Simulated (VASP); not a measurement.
The system is SrGaSnH.

```xyz
4
Lattice="4.4829 0.0000 0.0000 -2.2414 3.8823 0.0000 0.0000 0.0000 5.1912" Properties=species:S:1:pos:R:3 pbc="T T T"
Sn    0.0000    2.5882    2.3469
Sr    0.0000    0.0000    0.0000
Ga    2.2415    1.2941    3.1178
H     2.2415    1.2941    4.8621
```

```yaml
Program: VASP 6.6.1
Task: relaxation of cell and atoms
Functional: TPSS
Potentials_or_basis: VASP PAW PBE potentials, release 64 (Sn_d, Sr_sv, Ga_d, H)
Cutoff: 600 eV
k_mesh: 7 × 7 × 5
Occupations: gaussian, width 0.05 eV
Spin: no spin polarisation
```

At the start: pressure -1.0 GPa; volume 22.59 Å³/atom.

Question: How do energy, volume and symmetry change on relaxing?

Answer: Over 9 steps the energy falls by 2.2 meV/atom and the volume is 21.97 Å³/atom (-2.7 %); space group P3m1 (No. 156, to 0.05 Å).

The path:
```csv
step,energy change (eV),largest force (eV/Å),pressure (GPa),volume (Å³)
1,0.0000,0.0853,-1.03,90.35
2,-0.0072,0.0622,-0.10,88.46
3,-0.0073,0.0640,0.04,88.21
4,-0.0081,0.0427,0.02,88.14
5,-0.0087,0.0360,-0.02,87.98
6,-0.0087,0.0316,-0.02,88.00
7,-0.0088,0.0221,0.00,87.94
8,-0.0089,0.0085,0.02,87.83
9,-0.0089,0.0050,-0.01,87.88
```

Final structure:
```yaml
crystal:
  lattice:
    - [4.46144, 0.00000, 0.00000]
    - [-2.23072, 3.86372, 0.00000]
    - [0.00000, 0.00000, 5.09831]
  atoms:
    - { symbol: Sn, position: [0.33333, 0.66667, 0.45244] }
    - { symbol: Sr, position: [0.00000, 0.00000, 0.99925] }
    - { symbol: Ga, position: [0.66667, 0.33333, 0.59818] }
    - { symbol: H, position: [0.66667, 0.33333, 0.93943] }
```

Caveat: the PAW data sets were made with another functional, which shifts forces and pressure a little.

The TPSS cell relaxation behind this (4 atoms in its input) took 22 min of wall time on one MPI rank of Intel Xeon Platinum 8488C (Sapphire Rapids). Command: `mpirun -np 1 vasp_std > vasp.out`. The host was shared with other jobs.
